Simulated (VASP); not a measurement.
# ScF3 (P4/mmm) in VASP: a series of runs, part 2 of 2

VASP 6.6.1. Earlier steps stand in the parts before.

**3. Single point, r2SCAN**

POSCAR

```
ScF3
1.0
    3.8869779045      0.0000000000      0.0000000000
    0.0000000000      3.8869779045      0.0000000000
    0.0000000000      0.0000000000      4.2756756949
Sc F
1 3
Direct
    0.0000000000      0.0000000000      0.0000000000
    0.5000000000      0.0000000000      0.0000000000
    0.0000000000      0.5000000000      0.0000000000
    0.0000000000      0.0000000000      0.5000000000
```

INCAR.step1

```
PREC = Accurate
ENCUT = 520
ISMEAR = 0
SIGMA = 0.05
LREAL = F
LASPH = T
NELM = 80
NBANDS = 24
GGA = PE
ALGO = Normal
EDIFF = 1E-4
LWAVE = T
LCHARG = F
```

INCAR.step2

```
PREC = Accurate
ENCUT = 520
EDIFF = 1E-6
ISMEAR = 0
SIGMA = 0.05
LREAL = F
LASPH = T
NELM = 80
ALGO = Normal
ISIF = 2
LWAVE = F
LCHARG = T
METAGGA = R2SCAN
LMIXTAU = T
LELF = T
LVHAR = T
NBANDS = 24
ISTART = 1
```

KPOINTS

```
regular mesh
0
Gamma
  6 6 6
```

Potentials or basis: VASP PAW PBE potentials, release 64 (Sc_sv, F).

Run with:

```sh
cat potpaw_PBE.64/Sc_sv/POTCAR potpaw_PBE.64/F/POTCAR > POTCAR
cp INCAR.step1 INCAR
mpirun -np 1 vasp_std > vasp.out
cp INCAR.step2 INCAR
mpirun -np 1 vasp_std > vasp.out
```

OUTCAR:

```text
PREC = Accurate
   ENCUT = 520
   EDIFF = 1E-6
   ISMEAR = 0
   LREAL = F
   LASPH = T
   NELM = 80
   ISIF = 2
   METAGGA = R2SCAN
   ISTART = 1

 ion  position               nearest neighbor table
   1  0.000  0.000  0.000-   2 1.94   3 1.94   3 1.94   2 1.94   4 2.14   4 2.14
   2  0.500  0.000  0.000-   1 1.94   1 1.94
   3  0.000  0.500  0.000-   1 1.94   1 1.94
   4  0.000  0.000  0.500-   1 2.14   1 2.14

  LATTYP: Found a simple tetragonal cell.
 ALAT       =     3.8869779045
 C/A-ratio  =     1.1000000000

  Lattice vectors:

 A1 = (   3.8869779045,   0.0000000000,   0.0000000000)
 A2 = (   0.0000000000,   3.8869779045,   0.0000000000)
 A3 = (   0.0000000000,   0.0000000000,   4.2756756949)

Analysis of symmetry for initial positions (statically):
=====================================================================
 Subroutine PRICEL returns:
 Original cell was already a primitive cell.

 Routine SETGRP: Setting up the symmetry group for a
 simple tetragonal supercell.

 Subroutine GETGRP returns: Found 16 space group operations
 (whereof 16 operations were pure point group operations)
 out of a pool of 16 trial point group operations.

The static configuration has the point symmetry D_4h.

Analysis of symmetry for dynamics (positions and initial velocities):
=====================================================================
 Subroutine PRICEL returns:
 Original cell was already a primitive cell.

 Routine SETGRP: Setting up the symmetry group for a
 simple tetragonal supercell.

 Subroutine GETGRP returns: Found 16 space group operations
 (whereof 16 operations were pure point group operations)
 out of a pool of 16 trial point group operations.

The dynamic configuration has the point symmetry D_4h.

 Subroutine INISYM returns: Found 16 space group operations
[... 111 lines left out ...]
   PSTRESS=    0.0 pullay stress
   NELECT =      32.0000    total number of electrons
   NUPDOWN=      -1.0000    fix difference up-down
   EMIN   =  10.00;   EMAX   =-10.00  energy-range for DOS
   EFERMI =   0.00;   METHOD = LEGACY
   ISMEAR =     0;   SIGMA  =   0.05  broadening in eV -4-tet -1-fermi 0-gaus
   EFERMI_NEDOS =   21; number of points for ismear=-14 and -15
   IALGO  =     38    algorithm
   IMIX   =      4    mixing-type and parameters
     AMIX     =   0.40;   BMIX     =  1.00
     AMIX_MAG =   1.60;   BMIX_MAG =  1.00
  volume/ion in A,a.u.               =      16.15       108.98
  Fermi-wavevector in a.u.,A,eV,Ry     =   1.295334  2.447827 22.829091  1.677891
  Thomas-Fermi vector in A             =   2.426861
   LORBIT       =      0    0 simple, 1 ext, 2 COOP (PROOUT), +10 PAW based schemes
   METAGGA = R2SCAN    functional components
   LHFCALC =     F    Hartree Fock is set to
   AEXX    =    0.0000 exact exchange contribution
   IVDW    =     0    specifies the selected vdW correction
   LEPSILON=     F    determine dielectric tensor
   LRPA    =     F    only Hartree local field effects (RPA)
 non-spin polarized calculation
 Gauss-broadening in eV      SIGMA  =   0.05
  energy-cutoff  :      520.00
  volume of cell :       64.60
 maximum number of plane-waves:      1776
 NGX is ok and might be reduce to    30
   NGX = 15   NGY = 15   NGZ = 15

 number of electron      31.9999992 magnetization

 Free energy of the ion-electron system (eV)
  ---------------------------------------------------
  ext. energy  EPLUGINS =         0.00000000
  ---------------------------------------------------
  free energy    TOTEN  =       -37.32130037 eV

  energy without entropy =      -37.32130037  energy(sigma->0) =      -37.32130037

 E-fermi :  -3.4700     XC(G=0):  -8.6560

 val. band max:       -3.7639453671   @ k =   0.5000   0.5000   0.5000
 cond. band min:       2.9745584581   @ k =   0.0000   0.0000   0.0000
 fundamental gap:      6.7385038252
 Fermi energy:        -3.4700378887

 k-point     1 :       0.0000    0.0000    0.0000
  band No.  band energies     occupation
      1     -51.6257      2.00000
      2     -29.4118      2.00000
      3     -29.4118      2.00000
      4     -29.2050      2.00000
      5     -25.7448      2.00000
      6     -25.5709      2.00000
[... 637 lines left out ...]
     23       9.4407      0.00000
     24      10.5960      0.00000

 [... further k-points ...]
[... 5 lines left out ...]
  --------------------------------------------------------------------------------------
  -------------------------------------------------------------------------------------
  Total        4.6992605      4.6992605     -4.3819682      0.0000000      0.0000000      0.0000000
  in kB      116.5497102    116.5497102   -108.6803182      0.0000000      0.0000000      0.0000000
  external PRESSURE =      41.4730341 kB  Pullay stress =       0.0000000 kB

 VOLUME and BASIS-vectors are now :
 -----------------------------------------------------------------------------
  energy-cutoff  :      520.00
  volume of cell :       64.60
      direct lattice vectors                 reciprocal lattice vectors
     3.886977905  0.000000000  0.000000000     0.257269278  0.000000000  0.000000000
     0.000000000  3.886977905  0.000000000     0.000000000  0.257269278  0.000000000
     0.000000000  0.000000000  4.275675695     0.000000000  0.000000000  0.233881162

 POSITION                                       TOTAL-FORCE (eV/Angst)
 -----------------------------------------------------------------------------------
      0.00000      0.00000      0.00000         0.000000      0.000000      0.000000
      1.94349      0.00000      0.00000         0.000000      0.000000      0.000000
      0.00000      1.94349      0.00000         0.000000      0.000000      0.000000
      0.00000      0.00000      2.13784         0.000000      0.000000      0.000000
 -----------------------------------------------------------------------------------
    total drift:                                0.000000      0.000000      0.000000

  FREE ENERGIE OF THE ION-ELECTRON SYSTEM (eV)
  ---------------------------------------------------
  free  energy   TOTEN  =       -37.3213003651 eV

  energy  without entropy=      -37.3213003651  energy(sigma->0) =      -37.32130037
```

OUTCAR.step1:

```text
PREC = Accurate
   ENCUT = 520
   ISMEAR = 0
   LREAL = F
[... 878 lines left out ...]
      0.00000      0.00000      0.00000         0.000000      0.000000      0.000000
      1.94349      0.00000      0.00000         0.000000      0.000000      0.000000
      0.00000      1.94349      0.00000         0.000000      0.000000      0.000000
      0.00000      0.00000      2.13784         0.000000      0.000000      0.000000
 -----------------------------------------------------------------------------------
    total drift:                                0.000000      0.000000      0.000000

  FREE ENERGIE OF THE ION-ELECTRON SYSTEM (eV)
  ---------------------------------------------------
  free  energy   TOTEN  =       -27.2201302721 eV

  energy  without entropy=      -27.2201302721  energy(sigma->0) =      -27.22013027
```

It took 3.1 min on 1 thread of AMD EPYC 7R13 (Zen 3), shared host; peak memory 0.17 GiB.

What came out:

```
Free energy            : -37.3213 eV
Pressure               : 4.1 GPa
Band gap on the k mesh : 6.74 eV (least direct gap 6.90 eV)
```

Levels at points of the mesh, in eV from the valence-band top:
| k point | band 12 | band 13 | band 14 | band 15 | band 16 | band 17 | band 18 | band 19 | band 20 | band 21 |
| --- | --- | --- | --- | --- | --- | --- | --- | --- | --- | --- |
| (0.00, 0.00, 0.00) | -1.25 | -1.25 | -0.62 | -0.16 | -0.16 | 6.74 | 6.76 | 6.76 | 7.78 | 8.65 |
| (0.50, 0.00, 0.00) | -1.83 | -1.80 | -0.73 | -0.44 | -0.15 | 6.82 | 7.79 | 7.82 | 8.17 | 9.97 |
| (0.50, 0.50, 0.00) | -1.98 | -0.99 | -0.67 | -0.44 | -0.44 | 7.87 | 7.87 | 8.58 | 8.70 | 11.93 |
| (0.00, 0.00, 0.50) | -1.42 | -1.24 | -1.24 | -0.46 | -0.46 | 6.76 | 7.35 | 7.35 | 8.73 | 9.51 |
| (0.50, 0.00, 0.50) | -1.83 | -1.75 | -1.67 | -0.43 | -0.02 | 7.39 | 7.81 | 8.23 | 9.26 | 11.00 |
| (0.50, 0.50, 0.50) | -2.46 | -2.18 | -0.67 | 0.00 | 0.00 | 8.29 | 8.29 | 8.61 | 10.63 | 11.93 |

Caveat: the stress differs along the axes, from -11 to 12 GPa; the PAW data sets were made with another functional, which shifts forces and pressure a little. A k mesh can miss the band edges.

**4. Single point, r2SCAN**

POSCAR

```
ScF3
1.0
    4.6320351682      0.0000000000      0.0000000000
    0.0000000000      4.6320351682      0.0000000000
    0.0000000000      0.0000000000      3.0108228593
Sc F
1 3
Direct
    0.0000000000      0.0000000000      0.0000000000
    0.5000000000      0.0000000000      0.0000000000
    0.0000000000      0.5000000000      0.0000000000
    0.0000000000      0.0000000000      0.5000000000
```

INCAR.step1

```
SYSTEM = ScF3
ALGO = Normal ; EDIFF = 1E-4
ENCUT = 520 ; GGA = PE
ISMEAR = 0 ; LASPH = .True.
LCHARG = .False. ; LREAL = .False.
LWAVE = .True. ; NBANDS = 24
NELM = 100 ; PREC = Accurate
SIGMA = 0.05
```

INCAR.step2

```
SYSTEM = ScF3
ALGO = Normal ; EDIFF = 1E-7
ENCUT = 520 ; ISIF = 2
ISMEAR = 0 ; ISTART = 1
LASPH = .True. ; LCHARG = .False.
LMIXTAU = .True. ; LREAL = .False.
LWAVE = .False. ; METAGGA = R2SCAN
NBANDS = 24 ; NELM = 100
PREC = Accurate ; SIGMA = 0.05
```

KPOINTS

```
k-points
0
Gamma
  6 6 6
  0 0 0
```

Run with:

```sh
cat potpaw_PBE.64/Sc_sv/POTCAR potpaw_PBE.64/F/POTCAR > POTCAR
cp INCAR.step1 INCAR
mpirun -np 1 vasp_std > vasp.out
cp INCAR.step2 INCAR
mpirun -np 1 vasp_std > vasp.out
```

Run time: 3.5 min. Hardware: 1 thread of AMD EPYC 7R13 (Zen 3), shared host; peak memory 0.18 GiB.

The run converged. Its results:

```
Free energy            : -27.0970 eV
Pressure               : 55.7 GPa
Band gap on the k mesh : 5.27 eV
```

Stress tensor (GPa, compression positive):
```
-21.56   0.00   0.00
  0.00 -21.56   0.00
  0.00   0.00 210.36
```

Levels at points of the mesh, in eV from the valence-band top:
| k point | band 14 | band 15 | band 16 | band 17 | band 18 | band 19 |
| --- | --- | --- | --- | --- | --- | --- |
| (0.00, 0.00, 0.00) | -0.57 | -0.12 | 0.00 | 5.27 | 5.27 | 5.31 |
| (0.50, 0.00, 0.00) | -0.77 | -0.17 | -0.06 | 5.27 | 5.53 | 5.72 |
| (0.50, 0.50, 0.00) | -0.23 | -0.17 | -0.17 | 5.53 | 5.53 | 6.06 |
| (0.00, 0.00, 0.50) | -1.04 | -0.40 | -0.40 | 5.80 | 6.42 | 9.28 |
| (0.50, 0.00, 0.50) | -1.04 | -0.60 | -0.53 | 6.14 | 6.95 | 9.32 |
| (0.50, 0.50, 0.50) | -1.03 | -1.03 | -0.11 | 6.43 | 7.97 | 9.49 |

Caveat: the stress differs along the axes, from -22 to 210 GPa; the PAW data sets were made with another functional, which shifts forces and pressure a little. A k mesh can miss the band edges.

**5. Single point, r2SCAN**

POSCAR

```
ScF3
1.0
    3.5051979357      0.0000000000      0.0000000000
    0.0000000000      3.5051979357      0.0000000000
    0.0000000000      0.0000000000      5.2577969036
Sc F
1 3
Direct
    0.0000000000      0.0000000000      0.0000000000
    0.5000000000      0.0000000000      0.0000000000
    0.0000000000      0.5000000000      0.0000000000
    0.0000000000      0.0000000000      0.5000000000
```

INCAR.step1

```
SYSTEM = ScF3
PREC = Accurate ; ENCUT = 520
ISMEAR = 0 ; SIGMA = 0.05
LREAL = .False. ; LASPH = .True.
NELM = 80 ; NBANDS = 24
GGA = PE ; ALGO = Normal
EDIFF = 1E-4 ; LWAVE = .True.
LCHARG = .False.
```

INCAR.step2

```
SYSTEM = ScF3
PREC = Accurate ; ENCUT = 520
EDIFF = 1E-6 ; ISMEAR = 0
SIGMA = 0.05 ; LREAL = .False.
LASPH = .True. ; NELM = 80
ALGO = Normal ; ISIF = 2
LWAVE = .False. ; LCHARG = .False.
METAGGA = R2SCAN ; LMIXTAU = .True.
NBANDS = 24 ; ISTART = 1
```

KPOINTS

```
regular mesh
0
Gamma
  6 6 6
  0 0 0
```

Run with:

```sh
cat potpaw_PBE.64/Sc_sv/POTCAR potpaw_PBE.64/F/POTCAR > POTCAR
cp INCAR.step1 INCAR
mpirun -np 1 vasp_std > vasp.out
cp INCAR.step2 INCAR
mpirun -np 1 vasp_std > vasp.out
```

It took 3.1 min on 1 thread of AMD EPYC 7R13 (Zen 3), shared host; peak memory 0.18 GiB.

Results (log left out):

```yaml
Free_energy: -32.6776 eV
Pressure: 33.7 GPa
Band_gap_on_the_k_mesh: 3.86 eV (least direct gap 3.91 eV)
```

Stress tensor (GPa, compression positive):
```
 64.08   0.00   0.00
  0.00  64.08   0.00
  0.00   0.00 -27.02
```

Levels at points of the mesh, in eV from the valence-band top:
| k point | band 12 | band 13 | band 14 | band 15 | band 16 | band 17 | band 18 | band 19 | band 20 | band 21 |
| --- | --- | --- | --- | --- | --- | --- | --- | --- | --- | --- |
| (0.00, 0.00, 0.00) | -4.67 | -4.67 | -1.06 | -0.05 | -0.05 | 3.86 | 3.95 | 4.09 | 4.09 | 7.36 |
| (0.50, 0.00, 0.00) | -5.99 | -4.79 | -1.03 | -0.64 | 0.00 | 4.21 | 4.76 | 5.87 | 5.93 | 9.01 |
| (0.50, 0.50, 0.00) | -6.69 | -4.55 | -1.01 | -0.50 | -0.50 | 5.50 | 6.09 | 6.09 | 7.23 | 10.89 |
| (0.00, 0.00, 0.50) | -4.67 | -4.67 | -1.68 | -0.11 | -0.11 | 3.95 | 4.22 | 4.22 | 5.48 | 7.62 |
| (0.50, 0.00, 0.50) | -5.97 | -4.78 | -1.52 | -0.57 | -0.05 | 4.33 | 5.87 | 5.90 | 6.02 | 9.67 |
| (0.50, 0.50, 0.50) | -6.72 | -4.55 | -1.40 | -0.44 | -0.44 | 6.17 | 6.17 | 6.58 | 7.24 | 10.28 |

Caveat: the stress differs along the axes, from -27 to 64 GPa; the PAW data sets were made with another functional, which shifts forces and pressure a little. A k mesh can miss the band edges.

**6. Overview**

```tsv
cell	gap on the mesh (eV)	pressure (GPa)
a = 4.126, b = 4.126, c = 3.795 Å, 4 atoms	6.80	3.8
a = 3.887, b = 3.887, c = 4.276 Å, 4 atoms	6.74	4.1
a = 4.632, b = 4.632, c = 3.011 Å, 4 atoms	5.27	55.7
a = 3.505, b = 3.505, c = 5.258 Å, 4 atoms	3.86	33.7
```

Alike in all rows: task single point; level r2SCAN; potentials or basis VASP PAW PBE potentials, release 64 (Sc_sv, F); no spin polarisation; k mesh 6 × 6 × 6; cutoff (eV) 520; smearing gaussian 0.05 eV.

Caveats: the PAW data sets were made with another functional, which shifts forces and pressure a little; the stress differs along the axes, from -4 to 20 GPa (at least some runs); the stress differs along the axes, from -11 to 12 GPa (at least some runs); the stress differs along the axes, from -22 to 210 GPa (at least some runs); the stress differs along the axes, from -27 to 64 GPa (at least some runs).

Total energies depend on the potentials used, so only differences within one code and one set of settings carry meaning.
